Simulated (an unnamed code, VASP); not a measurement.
# BaCeO3: VASP beside the unnamed code

Wanted: the spread between two codes on one cell, functional and k mesh.

Calculated with the unnamed code; plane waves, with VASP 6.6.1 beside it; single point at LDA.

The database entry behind the starting cell is an old determination (1934), so it need not match the best structure at ambient conditions.

In doubt: a part-filled 4f shell, where there is one, can sit in one of many states, so energies may not be the lowest and differences between runs may mislead; derivatives with an open 4f shell can jump between states, which bears on forces and vibrations.

## (1) Set-up

The structure is cubic, space group Pm-3m (No. 221). The conventional cell has a = 4.377 Å, b = 4.377 Å, c = 4.377 Å, α = 90.00°, β = 90.00°, γ = 90.00°. O has 2 Ce at 2.19 Å and 4 Ba at 3.10 Å nearest. Ce has 6 O at 2.19 Å nearest. Ba has 12 O at 3.10 Å nearest. Farther neighbours and most contacts between anions are not listed.

## (2) the unnamed code: single point, LDA

The unnamed code runs on its default PAW (the set named soft_2) files.

With cell and atoms fixed, the geometry can't cause a difference; cores, projectors, grids and the points listed under the comparison can.

The input, input.yaml:

```yaml
crystal:
  lattice:
    - [8.754, 0.0, 0.0]
    - [0.0, 8.754, 0.0]
    - [0.0, 0.0, 8.754]
  atoms:
    - { symbol: O, position: [0.25, 0.25, 0.0] }
    - { symbol: Ce, position: [0.25, 0.25, 0.25], spin: 1.0 }
    - { symbol: Ce, position: [0.25, 0.25, 0.75], spin: 1.0 }
    - { symbol: Ce, position: [0.25, 0.75, 0.25], spin: 1.0 }
    - { symbol: Ce, position: [0.25, 0.75, 0.75], spin: 1.0 }
    - { symbol: Ce, position: [0.75, 0.25, 0.25], spin: 1.0 }
    - { symbol: Ce, position: [0.75, 0.25, 0.75], spin: 1.0 }
    - { symbol: Ce, position: [0.75, 0.75, 0.25], spin: 1.0 }
    - { symbol: Ce, position: [0.75, 0.75, 0.75], spin: 1.0 }
    - { symbol: Ba, position: [0.0, 0.0, 0.0] }
    - { symbol: Ba, position: [0.0, 0.0, 0.5] }
    - { symbol: Ba, position: [0.0, 0.5, 0.0] }
    - { symbol: Ba, position: [0.0, 0.5, 0.5] }
    - { symbol: Ba, position: [0.5, 0.0, 0.0] }
    - { symbol: Ba, position: [0.5, 0.0, 0.5] }
    - { symbol: Ba, position: [0.5, 0.5, 0.0] }
    - { symbol: Ba, position: [0.5, 0.5, 0.5] }
    - { symbol: O, position: [0.25, 0.25, 0.5] }
    - { symbol: O, position: [0.25, 0.75, 0.0] }
    - { symbol: O, position: [0.25, 0.75, 0.5] }
    - { symbol: O, position: [0.75, 0.25, 0.0] }
    - { symbol: O, position: [0.75, 0.25, 0.5] }
    - { symbol: O, position: [0.75, 0.75, 0.0] }
    - { symbol: O, position: [0.75, 0.75, 0.5] }
    - { symbol: O, position: [0.0, 0.25, 0.25] }
    - { symbol: O, position: [0.0, 0.25, 0.75] }
    - { symbol: O, position: [0.0, 0.75, 0.25] }
    - { symbol: O, position: [0.0, 0.75, 0.75] }
    - { symbol: O, position: [0.5, 0.25, 0.25] }
    - { symbol: O, position: [0.5, 0.25, 0.75] }
    - { symbol: O, position: [0.5, 0.75, 0.25] }
    - { symbol: O, position: [0.5, 0.75, 0.75] }
    - { symbol: O, position: [0.25, 0.0, 0.25] }
    - { symbol: O, position: [0.25, 0.0, 0.75] }
    - { symbol: O, position: [0.25, 0.5, 0.25] }
    - { symbol: O, position: [0.25, 0.5, 0.75] }
    - { symbol: O, position: [0.75, 0.0, 0.25] }
    - { symbol: O, position: [0.75, 0.0, 0.75] }
    - { symbol: O, position: [0.75, 0.5, 0.25] }
    - { symbol: O, position: [0.75, 0.5, 0.75] }
hamiltonian:
  xc: lda
  pseudopotentials: { kind: paw }
magnetization:
  spin_polarized: true
kpoints:
  mp_grid: { grid: [2, 2, 2] }
scf:
  occupations: { method: gaussian, width: 0.05 }
  n_extra_bands: 20
output:
  forces: true
  stress: true
  eigenvalues: true
```

Started as:

```sh
> dft run input.yaml --threads 8 --pin off --max-ram 18432MiB --backend cpu --events-out ev --progress --plain --runs-dir out
```

Numbers of over 12 decimals in the logs are rounded to 6 here.

The program printed:

```text
Warning: the band count 180 (scf.n_extra_bands) hosts the net moment |M| = 8.0000 μB (N_el = 320) but caps the reachable moment at 2·n_bands − N_el = 40.0000 μB, below the 204 bands that the automatic rule leaves for it — a moment growing past the seed, or the majority channel's smearing tail, pins there with fewer empty majority states than that count leaves; raise or omit scf.n_extra_bands unless the cap is intended
scf.n_extra_bands = 20 over 160 filled bands (N_el = 320.0): the run solves 180 bands
Engine: dft, aarch64-unknown-linux-gnu
Pseudopotentials: kind: paw
Pseudopotential: O, paw, valence charge 6, recommended cutoff 420 eV (normal), O.paw
Pseudopotential: Ce, paw, valence charge 12, recommended cutoff 420 eV (normal), Ce.paw
Pseudopotential: Ba, paw, valence charge 10, recommended cutoff 420 eV (normal), Ba.paw
Functional definition: SPW92
  exchange = slater_x
  correlation = pw_c
Crystal: 40 atoms, lattice volume = 670.841 Å³
Basis set: ecut = 420 eV, 13133 PW (Γ)
Bands: 180, of which v1, the nominal top of the filled ones, is band 160 counted from 1 (159 counted from 0)
Symmetry: 384 space group operations
Space group: Pm-3m (ITA 221), of the structure as read, at distance tolerance 8.8e-5 Å
Magnetic group: BNS 221.92 (UNI 1594), of the structure as read, at distance tolerance 8.8e-5 Å
k-points: 4 of 8
Non-local potential: O, projectors of the file, l = 0: 2, l = 1: 2, l = 2: 1
Non-local potential: Ce, projectors of the file, l = 0: 3, l = 1: 2, l = 2: 2, l = 3: 3
Non-local potential: Ba, projectors of the file, l = 0: 3, l = 1: 2, l = 2: 2, l = 3: 2
PAW form: soft (Blöchl's): semilocal exchange-correlation on the pseudo side does not see the compensation charge
PAW frozen core: O, regenerated for the run's functional, and the local potential with it (the file was generated under x = pbe(κ = 0.804, μ = 0.219515), c = pbe(β = 0.066725))
PAW frozen core: Ce, regenerated for the run's functional, and the local potential with it (the file was generated under x = pbe(κ = 0.804, μ = 0.219515), c = pbe(β = 0.066725))
PAW frozen core: Ba, regenerated for the run's functional, and the local potential with it (the file was generated under x = pbe(κ = 0.804, μ = 0.219515), c = pbe(β = 0.066725))
PAW one-centre angular grid: O, 110 points (default); XC on 64 Gauss nodes
PAW one-centre angular grid: Ce, 590 points (default); XC on 64 Gauss nodes
PAW one-centre angular grid: Ba, 194 points (default); XC on 64 Gauss nodes
Initial density: superposition of atomic densities (chi_scale 0.1, normalization cell, long waves kept (reshape's long-wave potential 0.00 eV rms))
Starting moments: Σ|m| = 8 μB on 8 of 40 sites
Initial wavefunctions: pseudopotential atomic-orbital guess
Functional: x = slater, c = lda
SCF iter   1: F=—  HF=-110817.687727 eV  |F-HF|=—  |Δ(HF+E_count)|=         —  Δρ=7.66e-2 (↑7.66e-2 ↓6.61e-2)  dr2=5.22e1  dr2_m=3.96e0  M=0.000 μB ∫|m|=0.643 μB  β_m=0.30  ethr=3.10e-3  ⟨swp⟩=14.6  Hψ=9526  notcnv=0
Mixer restart at iter 1: flushing history
preconditioner: auto → Resta (q_TF=auto, 2.412 Å⁻¹)  ε∞=5.1  [insulator: Δε(μ)=1.467 eV  Ē_g=11.953 eV  σ=0.050 eV  W_gap=1.00  n_scr=170 (ndim 8)  ℏωp=24.3 eV  f_vac=0.001  D(μ)=0.00/eV (n_scr^D=0)  ε∞_Penn≈5.1]
spin=Collinear: Resta preconditioning applied to the charge; magnetization (m = ρ↑ − ρ↓) channel mixes plain (no charge-response kernel on spin).
SCF iter   2: F=—  HF=-110815.791924 eV  |F-HF|=—  |Δ(HF+E_count)|=    1.90e0  Δρ=4.69e-2 (↑4.69e-2 ↓4.45e-2)  dr2=1.70e1  dr2_m=1.92e0  M=0.000 μB ∫|m|=0.662 μB  β_m=0.50  ethr=3.10e-3  ⟨swp⟩=10.1  Hψ=6143  notcnv=0  defer=33
SCF iter   3: F=—  HF=-110806.506179 eV  |F-HF|=—  |Δ(HF+E_count)|=    9.29e0  Δρ=1.31e-2 (↑7.06e-3 ↓1.31e-2)  dr2=2.04e0  dr2_m=1.23e-1  M=0.000 μB ∫|m|=0.527 μB  β_m=0.69  ethr=3.10e-3  ⟨swp⟩=10.1  Hψ=5513  notcnv=0  defer=35
SCF iter   4: F=—  HF=-110809.885618 eV  |F-HF|=—  |Δ(HF+E_count)|=    3.38e0  Δρ=6.19e-3 (↑6.19e-3 ↓5.75e-3)  dr2=4.31e-1  dr2_m=1.91e-2  M=0.000 μB ∫|m|=0.173 μB  β_m=0.65  ethr=6.38e-4  ⟨swp⟩=13.0  Hψ=5778  notcnv=0  defer=29
SCF iter   5: F=—  HF=-110809.723375 eV  |F-HF|=—  |Δ(HF+E_count)|=   1.62e-1  Δρ=1.96e-3 (↑1.96e-3 ↓1.21e-3)  dr2=6.04e-2  dr2_m=1.83e-3  M=0.000 μB ∫|m|=0.055 μB  β_m=0.83  ethr=1.35e-4  ⟨swp⟩=5.5  Hψ=3407  notcnv=0  defer=27
SCF iter   6: F=—  HF=-110809.506903 eV  |F-HF|=—  |Δ(HF+E_count)|=   2.16e-1  Δρ=3.46e-3 (↑3.46e-3 ↓3.16e-3)  dr2=2.91e-1  dr2_m=2.06e-4  M=0.000 μB ∫|m|=0.052 μB  β_m=0.64  ethr=1.89e-5  ⟨swp⟩=4.2  Hψ=3459  notcnv=0  defer=22  recentre
SCF iter   7: F=—  HF=-110809.831155 eV  |F-HF|=—  |Δ(HF+E_count)|=   3.24e-1  Δρ=3.40e-4 (↑3.40e-4 ↓3.10e-4)  dr2=2.78e-3  dr2_m=1.92e-5  M=0.000 μB ∫|m|=0.007 μB  β_m=0.82  ethr=1.89e-5  ⟨swp⟩=3.9  Hψ=3177  notcnv=0  defer=22
SCF iter   8: F=—  HF=-110809.835360 eV  |F-HF|=—  |Δ(HF+E_count)|=   4.21e-3  Δρ=1.34e-4 (↑1.23e-4 ↓1.34e-4)  dr2=4.68e-4  dr2_m=2.18e-7  M=0.000 μB ∫|m|=0.003 μB  β_m=0.86  ethr=8.68e-7  ⟨swp⟩=2.9  Hψ=2908  notcnv=0  defer=22
SCF iter   9: F=—  HF=-110809.835833 eV  |F-HF|=—  |Δ(HF+E_count)|=   4.73e-4  Δρ=3.73e-5 (↑3.66e-5 ↓3.73e-5)  dr2=3.84e-5  dr2_m=6.23e-9  M=0.000 μB ∫|m|=0.001 μB  β_m=0.93  ethr=1.46e-7  ⟨swp⟩=2.5  Hψ=2035  notcnv=0  defer=22
SCF iter  10: F=—  HF=-110809.835883 eV  |F-HF|=—  |Δ(HF+E_count)|=   4.97e-5  Δρ=3.02e-6 (↑3.02e-6 ↓2.97e-6)  dr2=2.75e-7  dr2_m=4.61e-11  M=0.000 μB ∫|m|=0.000 μB  β_m=0.90  ethr=1.20e-8  ⟨swp⟩=2.9  Hψ=2642  notcnv=0  defer=22
SCF iter  11: F=—  HF=-110809.835883 eV  |F-HF|=—  |Δ(HF+E_count)|=   6.73e-8  Δρ=3.85e-7 (↑3.85e-7 ↓2.97e-7)  dr2=3.22e-9  dr2_m=2.28e-11  M=0.000 μB ∫|m|=0.000 μB  β_m=0.95  ethr=8.61e-11  ⟨swp⟩=2.6  Hψ=2668  notcnv=0  defer=22
SCF iter  12: F=-110809.835883 eV  HF=-110809.835883 eV  |F-HF|=2.91e-11  |Δ(HF+E_count)|=  3.49e-10  Δρ=8.36e-8 (↑8.36e-8 ↓6.93e-8)  dr2=8.69e-11  dr2_m=2.02e-12  M=0.000 μB ∫|m|=0.000 μB  ethr=1.01e-12  ⟨swp⟩=11.1  Hψ=8205  notcnv=0
SCF 1 converged in 12 iterations: F = -110809.835883 eV  dr2 = 8.69e-11
  greatest PAW one-centre occupation: 0.991 electrons in one spin orbital (limit 2), on the Ce atom at site 8 (counted from 0), in its partial waves of l = 0
WARN: the starting moments were not kept: the SCF closed with an absolute magnetisation of 3.7e-6 μB, where they sum to 8 μB in size (8 sites). That is at most 0.1 of that sum. Measured as dr2_m measures the in/out step, that magnetisation stands 4.0e-13 eV from none, at or under the dr2_threshold of 1.0e-7 eV: it is no larger than a step whose dr2_m would equal this threshold. The system may hold no moment; this SCF [...]
SCF converged after 12 iterations
Magnetization: 0.0000 μB (160.0000 up, 160.0000 down)
Absolute magnetization: 0.0000 μB (∫|ρ↑−ρ↓|, with the PAW one-centre terms)
Spin contamination: 0.0000 ħ² per cell (⟨S²⟩ above its minimum at these occupations)
Per-site moments (μB) at R_I (Å): [(7.583567730811309e-8, 0.902756), (-9.865692458295552e-8, 0.902756), (-9.86569245829555e-8, 0.902756), (-9.86569245829555e-8, 0.902756), (-9.86569245829555e-8, 0.902756), (-9.86569245829555e-8, 0.902756), (-9.86569245829555e-8, 0.902756), (-9.86569245829555e-8, 0.902756), (-9.86569245829555e-8, 0.902756), (-1.2303133575454776e-8, 1.276690), (-1.2303133575454776e-8, 1.276690), (-1.23 [...]
Free energy (F): -110809.835883 eV
Harris-Foulkes:  -110809.835883 eV  (|F-HF|=2.91e-11)
Internal energy: -110809.835883 eV  (E = F + TS)
E sigma→0 (E₀):  -110809.835883 eV
Fermi energy:    10.651493 eV
--- Per-component energies (eV) ---
  E_band       = -189.411574
  E_kinetic    = 8660.326967
  E_local      = -13785.324988  (includes V_loc(G=0)·N_el)
  E_nonlocal   = 1211.275711
  E_hartree    = 5005.290261
  E_xc         = -4930.391020
  E_vxc        = -5407.630299  (∫ρ·V_xc dr)
  E_paw        = -86343.024138  (= ΣΔE_a)
  E_vpaw       = -878.699097  (= ΣTr[D̂ρ^β])
  E_aug_tail   = 0.058801  (compensation charges beyond the density's cutoff)
  E_ewald      = -20636.116519
  E_core_change = 8.069042  (= ΣΔE_core)
  E_smearing   = -0.000000  (= −TS)
  E_closure    = 0.000000  (closes the sum)
  Σ components = -110809.835883   (vs F -110809.835883, Δ=0.00e0)
--- Forces (eV/Å), atoms counted from 1 ---
  atom   1  O     -0.00000000     0.00000000     0.00000000
  atom   2  Ce     0.00000000     0.00000000     0.00000000
  atom   3  Ce    -0.00000000     0.00000000    -0.00000000
  atom   4  Ce     0.00000000     0.00000000     0.00000000
  atom   5  Ce     0.00000000     0.00000000    -0.00000000
  atom   6  Ce     0.00000000     0.00000000     0.00000000
  atom   7  Ce     0.00000000     0.00000000     0.00000000
  atom   8  Ce     0.00000000     0.00000000    -0.00000000
  atom   9  Ce     0.00000000     0.00000000     0.00000000
  atom  10  Ba     0.00000000    -0.00000000     0.00000000
  atom  11  Ba     0.00000000    -0.00000000    -0.00000000
  atom  12  Ba     0.00000000    -0.00000000    -0.00000000
  atom  13  Ba    -0.00000000    -0.00000000     0.00000000
  atom  14  Ba     0.00000000    -0.00000000     0.00000000
  atom  15  Ba    -0.00000000    -0.00000000    -0.00000000
  atom  16  Ba    -0.00000000    -0.00000000    -0.00000000
  atom  17  Ba     0.00000000    -0.00000000    -0.00000000
  atom  18  O     -0.00000000    -0.00000000    -0.00000000
  atom  19  O     -0.00000000     0.00000000    -0.00000000
  atom  20  O      0.00000000    -0.00000000     0.00000000
  atom  21  O     -0.00000000    -0.00000000    -0.00000000
  atom  22  O     -0.00000000    -0.00000000    -0.00000000
  atom  23  O     -0.00000000    -0.00000000    -0.00000000
  atom  24  O      0.00000000    -0.00000000    -0.00000000
[...]
atom  33  O     -0.00000000    -0.00000000    -0.00000000
  atom  34  O     -0.00000000    -0.00000000    -0.00000000
  atom  35  O     -0.00000000    -0.00000000    -0.00000000
  atom  36  O     -0.00000000    -0.00000000    -0.00000000
  atom  37  O     -0.00000000    -0.00000000     0.00000000
  atom  38  O     -0.00000000    -0.00000000    -0.00000000
  atom  39  O     -0.00000000    -0.00000000    -0.00000000
  atom  40  O     -0.00000000     0.00000000    -0.00000000
  max |Σ_I F_I| component: 1.00e-23 eV/Å
--- Stress (GPa, compression-positive) ---
        0.083614      -0.000000       0.000000
        0.000000       0.083614      -0.000000
       -0.000000       0.000000       0.083614
  P = ⅓ Tr σ = 0.0836 GPa (0.836 kbar)
--- Band table (eV; the first three rows and the last of 8) ---
  k-point 0 ↑: bands = [... 156 lower, 9.3051, 9.4749, 9.4749, 9.4749, 11.8281, 11.8281, 11.8281, 11.8310, ... 16 higher]
  k-point 1 ↑: bands = [... 156 lower, 9.3784, 9.3784, 9.3784, 9.3784, 11.8658, 11.8658, 11.8718, 11.8718, ... 16 higher]
  k-point 2 ↑: bands = [... 156 lower, 9.3076, 9.3076, 9.3076, 9.3076, 11.8677, 11.8677, 11.8677, 11.8677, ... 16 higher]
  k-point 3 ↓: bands = [... 156 lower, 8.4227, 8.4227, 8.4227, 8.4227, 11.8646, 11.8646, 11.8646, 11.8646, ... 16 higher]
```

The job ended after 52 s (8 threads of Arm Neoverse N1, shared host; peak memory 4.3 GiB; 5.3 min of CPU time).

The run ends at a pressure of 0.08 GPa.

(Part 1 of 2 ends here.)

[Lines on the potential files, build, host, timing and source positions are cut from VASP's logs without a mark.]

[Logs are printed without paths, hosts, clocks, repeated set-up lines and the standing remarks that a program may print on its own settings, such as how far it seeks lower states.]

[Hosts, paths, dates, database ids (printed as entryN), source tags and the programs' standing remarks are cut or masked in the printed files.]
